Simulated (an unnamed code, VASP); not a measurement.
# Cross-check of Al2O3 between VASP and the unnamed code, part 3 of 3

One calculation is typed for both programs; each brings its own data sets. How far apart do they land? The cell is taken from a series of runs on this material, whose earlier steps may have relaxed, scaled, displaced or heated it; both programs get it as it stands.

VASP 6.6.1 and the unnamed code.

So far: The starting structure; VASP: zone-centre phonons, PBEsol.

### Step 3. The unnamed code: zone-centre phonons, PBEsol

Level of this step: the unnamed code beside VASP: Kohn-Sham DFT, plane waves, PBEsol (unnamed code).

The unnamed code runs on its PAW soft_1 files.

The same cell, functional and mesh now go to the unnamed code.

File input.yaml:

```yaml
crystal:
  lattice:
    - [1.3315660973, -4.4362975564, 0.0]
    - [1.3315660973, 4.4362975564, 0.0]
    - [0.0, 0.0, 6.929739055]
  atoms:
    - { symbol: Al, position: [0.0, 0.0, 0.5] }
    - { symbol: Al, position: [0.2473808146, 0.7526191854, 0.75] }
    - { symbol: Al, position: [0.7526191854, 0.2473808146, 0.25] }
    - { symbol: Al, position: [0.0, 0.0, 0.0] }
    - { symbol: O, position: [0.6357930181, 0.3642069819, 0.9233885777] }
    - { symbol: O, position: [0.8951956951, 0.1048043049, 0.75] }
    - { symbol: O, position: [0.3642069819, 0.6357930181, 0.0766114223] }
    - { symbol: O, position: [0.3642069819, 0.6357930181, 0.4233885777] }
    - { symbol: O, position: [0.1048043049, 0.8951956951, 0.25] }
    - { symbol: O, position: [0.6357930181, 0.3642069819, 0.5766114223] }
kpoints:
  mp_grid: { grid: [8, 8, 4] }
hamiltonian:
  xc: pbesol
  pseudopotentials: { kind: paw, paw: { folder: soft_1 }, xc_functional: pbe }
scf:
  occupations: { method: fixed }
output:
  eigenvalues: true
basis:
  ecutwfc: 600.0
phonons:
  method: dfpt
  dielectric: true
  rigid_motions: translations
```

Launch:

```bash
dft run input.yaml --threads 4 --pin off --max-ram 16384MiB --backend cpu --events-out ev --progress --plain --runs-dir out
```

Numbers of over 12 decimals in the logs are rounded to 6 here.

The program printed:

```text
Engine: dft, aarch64-unknown-linux-gnu
Pseudopotentials: kind: paw
Pseudopotential: Al, paw, valence charge 3, recommended cutoff 420 eV (normal), soft_1/Al.paw
Pseudopotential: O, paw, valence charge 6, recommended cutoff 420 eV (normal), soft_1/O.paw
Functional definition: PBEsol
  exchange = pbesol_x
  correlation = pbesol_c
Crystal: 10 atoms, lattice volume = 81.871 Å³
Basis set: ecut = 600 eV, 2735 PW (Γ), exchange–correlation on 80×80×120 points (8 copies of the dense FFT grid, shifted against one another)
Bands: 34, of which v1, the nominal top of the filled ones, is band 24 counted from 1 (23 counted from 0)
Symmetry: 8 space group operations
k-points: 132 of 256 (irreducible under 1 space group operation, time reversal used)
Non-local potential: Al, projectors of the file, l = 0: 2, l = 1: 2, l = 2: 1
Non-local potential: O, projectors of the file, l = 0: 2, l = 1: 2, l = 2: 1
PAW form: soft (Blöchl's): semilocal exchange-correlation on the pseudo side does not see the compensation charge
PAW frozen core: Al, regenerated for the run's functional, and the local potential with it (the file was generated under x = pbe(κ = 0.804, μ = 0.219515), c = pbe(β = 0.066725))
PAW frozen core: O, regenerated for the run's functional, and the local potential with it (the file was generated under x = pbe(κ = 0.804, μ = 0.219515), c = pbe(β = 0.066725))
PAW one-centre angular grid: Al, 110 points (default); XC on 64 Gauss nodes
PAW one-centre angular grid: O, 110 points (default); XC on 64 Gauss nodes
Initial density: superposition of atomic densities (chi_scale 0.1, normalization cell, long waves kept (reshape's long-wave potential 0.00 eV rms))
Initial wavefunctions: pseudopotential atomic-orbital guess
Functional: x = pbesol(κ = 0.804, μ = 0.123457), c = pbesol(β = 0.046)
SCF iter   1: F=—  HF=-5479.507973 eV  |F-HF|=—  |Δ(HF+E_count)|=         —  Δρ=1.18e-1  dr2=1.11e1  ethr=3.10e-3  ⟨swp⟩=4.9  Hψ=16843  notcnv=0  defer=979
preconditioner: auto → Resta (q_TF=auto, 2.496 Å⁻¹)  ε∞=3.5  [insulator: Δε(μ)=5.629 eV  Ē_g=17.906 eV  n_scr=18 (ndim 8)  ℏωp=28.4 eV  f_vac=0.000  ε∞_Penn≈3.5]
SCF iter   2: F=—  HF=-5476.524970 eV  |F-HF|=—  |Δ(HF+E_count)|=    2.98e0  Δρ=4.15e-2  dr2=7.72e-1  ethr=3.10e-3  ⟨swp⟩=3.0  Hψ=9833  notcnv=0  defer=923
SCF iter   3: F=—  HF=-5476.333215 eV  |F-HF|=—  |Δ(HF+E_count)|=   1.92e-1  Δρ=2.06e-2  dr2=2.10e-1  ethr=1.61e-3  ⟨swp⟩=2.0  Hψ=4327  notcnv=0  defer=1048
SCF iter   4: F=—  HF=-5476.279169 eV  |F-HF|=—  |Δ(HF+E_count)|=   5.40e-2  Δρ=1.58e-3  dr2=1.04e-3  ethr=4.38e-4  ⟨swp⟩=3.1  Hψ=6378  notcnv=0  defer=1056
SCF iter   5: F=—  HF=-5476.279207 eV  |F-HF|=—  |Δ(HF+E_count)|=   3.78e-5  Δρ=7.43e-4  dr2=3.10e-4  ethr=2.17e-6  ⟨swp⟩=2.0  Hψ=7195  notcnv=0  defer=1056
SCF iter   6: F=—  HF=-5476.279130 eV  |F-HF|=—  |Δ(HF+E_count)|=   7.63e-5  Δρ=1.49e-4  dr2=1.18e-5  ethr=6.47e-7  ⟨swp⟩=2.0  Hψ=6559  notcnv=0  defer=1035
SCF iter   7: F=—  HF=-5476.279130 eV  |F-HF|=—  |Δ(HF+E_count)|=   2.33e-7  Δρ=2.65e-5  dr2=3.58e-7  ethr=2.47e-8  ⟨swp⟩=2.1  Hψ=6789  notcnv=0  defer=568
SCF iter   8: F=—  HF=-5476.279148 eV  |F-HF|=—  |Δ(HF+E_count)|=   1.74e-5  Δρ=4.22e-6  dr2=1.25e-8  ethr=7.47e-10  ⟨swp⟩=2.2  Hψ=7537  notcnv=0  defer=491
SCF iter   9: F=—  HF=-5476.279148 eV  |F-HF|=—  |Δ(HF+E_count)|=   3.46e-9  Δρ=5.49e-7  dr2=2.74e-10  ethr=2.60e-11  ⟨swp⟩=2.5  Hψ=7381  notcnv=0  defer=491
SCF iter  10: F=-5476.279148 eV  HF=-5476.279148 eV  |F-HF|=1.82e-12  |Δ(HF+E_count)|=  6.37e-11  Δρ=7.67e-8  dr2=3.83e-12  ethr=1.00e-12  ⟨swp⟩=15.5  Hψ=30459  notcnv=0
SCF 1 converged in 10 iterations: F = -5476.279148 eV  dr2 = 3.83e-12
  greatest PAW one-centre occupation: 0.857 electrons in one spin orbital (limit 2), on the O atom at site 8 (counted from 0), in its partial waves of l = 0
NSCF: frozen V_eff on 2 k-points
DFPT response loops at Γ: preconditioner auto → Resta (q_TF=auto, 2.496 Å⁻¹)  ε∞=3.7 (no band partly filled); β = 1.00, the filter's whole step (`scf.mixing.beta` (0.50) is not read by the response loops at its default; to damp them type it under 1.00, their step now; it binds the ground state too); Broyden in place of MSR1
── the response to a field inside a basis, on 8×8×4 k-points: an SCF that follows is theirs, and a resumed run solves both again ──
Bands: 25, of which v1, the nominal top of the filled ones, is band 24 counted from 1 (23 counted from 0)
k-points: 40 of 256
Initial density: handed on by an earlier stage of this run
Initial wavefunctions: pseudopotential atomic-orbital guess (no wavefunctions were taken with the density)
Eigensolver: Dense (40 Hₖ)
SCF iter   1: F=—  HF=-5476.221688 eV  |F-HF|=—  |Δ(HF+E_count)|=         —  Δρ=3.74e-4  dr2=1.59e-5  ethr=1.00e-1
[...]
E_nonlocal   = 352.587309
  E_hartree    = 704.971206
  E_xc         = -585.257697
  E_vxc        = -677.322014  (∫ρ·V_xc dr)
  E_paw        = -2771.364513  (= ΣΔE_a)
  E_vpaw       = -277.122478  (= ΣTr[D̂ρ^β])
  E_aug_tail   = 0.001181  (compensation charges beyond the density's cutoff)
  E_ewald      = -2466.043922
  E_core_change = 0.288284  (= ΣΔE_core)
  E_smearing   = -0.000000  (= −TS)
  E_closure    = -0.000000  (closes the sum)
  Σ components = -5476.279148   (vs F -5476.279148, Δ=0.00e0)
--- Band table (eV; the first three rows and the last of 132) ---
  k-point 0: bands = [... 20 lower, 7.9153, 8.2463, 8.4899, 9.3064, 13.7864, 15.8722, 17.9938, 18.0693, ... 6 higher]
  k-point 1: bands = [... 20 lower, 7.8904, 7.9616, 8.4645, 8.8688, 14.2507, 15.7794, 17.7069, 18.6483, ... 6 higher]
  k-point 2: bands = [... 20 lower, 7.9862, 7.9862, 8.4375, 8.4375, 15.1513, 15.1513, 18.0565, 18.0565, ... 6 higher]
  k-point 131: bands = [... 20 lower, 8.0023, 8.0023, 8.1951, 8.1951, 16.1496, 16.1496, 17.0444, 17.0444, ... 6 higher]
--- Phonons (Γ-DFPT): 12 representative perturbations + reference, on 132 of 256 k-points (Σ response iterations 36) ---
  k mesh reduced under 1 symmetry operation, with k and −k counted as one. Each operation leaves every solved perturbation unchanged. A smaller set is not considered because the run solves the response to a homogeneous field
  ASR residual: 2.641e-5 → 0.000e0 eV/Å²; symmetrization residual: 1.029e-5 eV/Å²
  ASR residual per site (eV/Å²): 2.51e-5 2.64e-5 2.64e-5 2.51e-5 1.49e-5 2.41e-5 1.49e-5 1.49e-5 2.41e-5 1.49e-5
  Γ frequencies (cm⁻¹): 0.00 0.00 0.00 62.21 97.06 167.47 226.36 227.02 306.13 314.42 353.53 359.33 366.82 398.31 413.24 420.93 483.37 498.39 513.25 522.09 528.21 559.18 592.14 595.92 608.73 624.59 642.04 702.20 715.36 748.87
  ε∞ (high-frequency dielectric tensor):
        3.592465     0.000000     0.000000
        0.000000     3.515156     0.000000
        0.000000     0.000000     3.607396
  ε⁰ (static dielectric tensor: ions relaxed, cell fixed):
       13.884764     0.000000    -0.000000
        0.000000    12.239121     0.000000
       -0.000000     0.000000   282.682419
  ε⁰ − ε∞ (ionic part):
       10.292298     0.000000    -0.000000
        0.000000     8.723965     0.000000
       -0.000000     0.000000   279.075022
  softest optical mode at Γ: 62.21 cm⁻¹; the repairs (sum rule, projections) moved no ω² at Γ by more than (2.39 cm⁻¹)²
  Born effective charges Z* (e; rows j = field, columns β = displacement):
    site 0:
         3.03321   -0.00000    0.00000
        -0.00000    3.00687    0.12574
         0.00000    0.04669    2.85000
    site 1:
         3.26874    0.00000    0.00000
        -0.00000    3.08944   -0.00000
         0.00000    0.00000    3.36087
    site 2:
         3.26874    0.00000    0.00000
        -0.00000    3.08944   -0.00000
         0.00000    0.00000    3.36087
    site 3:
         3.03321    0.00000    0.00000
        -0.00000    3.00687   -0.12574
         0.00000   -0.04669    2.85000
    site 4:
        -2.23955    0.00000    0.00000
        -0.00000   -2.03117   -0.25837
         0.00000   -0.32009   -1.99903
    site 5:
[...]
site 6:
[...]
site 7:
[...]
site 8:
[...]
site 9:
[...]
Z* charge neutrality: 1.581e-3 e pre-enforcement
  solved inside a basis spanned on kpoints, on 8×8×4 k-points, its susceptibility summed on 12×12×4: ε∞ is read to err by 9.4e-3, Z* by 1.6e-2 e (field_mesh: kpoints solves on kpoints); Z* is corrected for what the basis lacks
  optical modes at Γ without the LO–TO term, one row a degenerate level:
      ω (cm⁻¹)  modes    IR ((D/Å)²/amu)
[...]
optical modes at Γ + LO–TO along q̂ = [1.0000, 0.0000, 0.0000]:
      ω (cm⁻¹)  modes    IR ((D/Å)²/amu)
[...]
optical modes at Γ + LO–TO along q̂ = [0.0000, 1.0000, 0.0000]:
      ω (cm⁻¹)  modes    IR ((D/Å)²/amu)
[...]
optical modes at Γ + LO–TO along q̂ = [0.0000, 0.0000, 1.0000]:
      ω (cm⁻¹)  modes    IR ((D/Å)²/amu)
[...]
595.92      1             5.7493
        608.73      1             0.0000
        624.52      1             0.0110
        642.04      1             4.6193
        702.20      1             0.0000
        715.36      1             0.0000
        748.87      1             4.7598
        781.82      1            65.9122
```

Elapsed: 4.9 min, on 4 threads of Arm Neoverse V1, shared host; peak memory 2.7 GiB.

In the SCF lines HF is the Harris–Foulkes energy and dr2 the Hartree energy of the density residual, in eV; the loop may stop once dr2 is under the threshold and the program's other checks hold. Hψ counts applications of the Hamiltonian.

### Step 4. Differences

Known differences besides the potentials themselves: fixed occupations in the unnamed code, narrow Gaussian smearing in VASP; VASP's response is taken on the typed mesh, the unnamed code refines its own for the field response alone; the unnamed code makes its cores anew for this functional, VASP keeps those of its PBE data sets. Total energies have different zeros and are not compared.

The two programs side by side:

| quantity | unnamed code | VASP | difference |
| --- | --- | --- | --- |
| ε∞ xx | 3.59 | 3.58 | +0.47 % |
| ε∞ yy | 3.52 | 3.50 | +0.53 % |
| ε∞ zz | 3.61 | 3.59 | +0.48 % |
| Born charge of Al1 (mean of the diagonal) (e) | 2.96 | 2.95 | +0.02 |
| Born charge of O5 (mean of the diagonal) (e) | -2.09 | -2.08 | -0.01 |
| optical mode 1 (cm⁻¹) | 62.2 | 67.6 | -8.03 % |
| optical mode 2 (cm⁻¹) | 97.1 | 97.9 | -0.82 % |
| optical mode 3 (cm⁻¹) | 167.5 | 170.1 | -1.56 % |
| optical mode 4 (cm⁻¹) | 226.4 | 227.2 | -0.39 % |
| optical mode 5 (cm⁻¹) | 227.0 | 228.9 | -0.84 % |
| optical mode 6 (cm⁻¹) | 306.1 | 308.8 | -0.87 % |
| optical mode 7 (cm⁻¹) | 314.4 | 315.1 | -0.21 % |
| optical mode 8 (cm⁻¹) | 353.5 | 354.9 | -0.39 % |
| optical mode 9 (cm⁻¹) | 359.3 | 362.0 | -0.73 % |
| optical mode 10 (cm⁻¹) | 366.8 | 372.9 | -1.62 % |
| optical mode 11 (cm⁻¹) | 398.3 | 399.3 | -0.24 % |
| optical mode 12 (cm⁻¹) | 413.2 | 417.7 | -1.07 % |
| optical mode 13 (cm⁻¹) | 420.9 | 424.0 | -0.71 % |
| optical mode 14 (cm⁻¹) | 483.4 | 488.3 | -1.00 % |
| optical mode 15 (cm⁻¹) | 498.4 | 503.0 | -0.92 % |
| optical mode 16 (cm⁻¹) | 513.2 | 515.9 | -0.51 % |
| optical mode 17 (cm⁻¹) | 522.1 | 525.3 | -0.62 % |
| optical mode 18 (cm⁻¹) | 528.2 | 531.6 | -0.63 % |
| optical mode 19 (cm⁻¹) | 559.2 | 560.4 | -0.21 % |
| optical mode 20 (cm⁻¹) | 592.1 | 593.9 | -0.29 % |
| optical mode 21 (cm⁻¹) | 595.9 | 596.6 | -0.12 % |

Modes are paired by rising frequency, not by their patterns, so a pair may set unlike modes beside each other; they are those without the splitting of longitudinal modes.

### Step 5. Outcome

| Quantity | Value |
| --- | --- |
| r.m.s. difference of the optical zone-centre modes, each program's sorted by frequency (zone-centre phonons, PBEsol) | 2.9 cm⁻¹ |
| difference in optical mode 1 (zone-centre phonons, PBEsol) | -8.0 % |

The r.m.s. difference of the optical zone-centre modes, each program's sorted by frequency is 2.9 cm⁻¹ (zone-centre phonons, PBEsol). Among the rows given in per cent, the largest difference of the zone-centre phonons, PBEsol pair is in optical mode 1, -8.0 %. How closely two codes agree says nothing of how well the functional describes the real material.

[Lines on the potential files, build, host, timing and source positions are cut from VASP's logs without a mark.]

[Logs are printed without paths, hosts, clocks, repeated set-up lines and the standing remarks that a program may print on its own settings, such as how far it seeks lower states.]

[Hosts, paths, dates, database ids (printed as entryN), source tags and the programs' standing remarks are cut or masked in the printed files.]

[VASP runs that did not converge can be left out without a line of their own.]
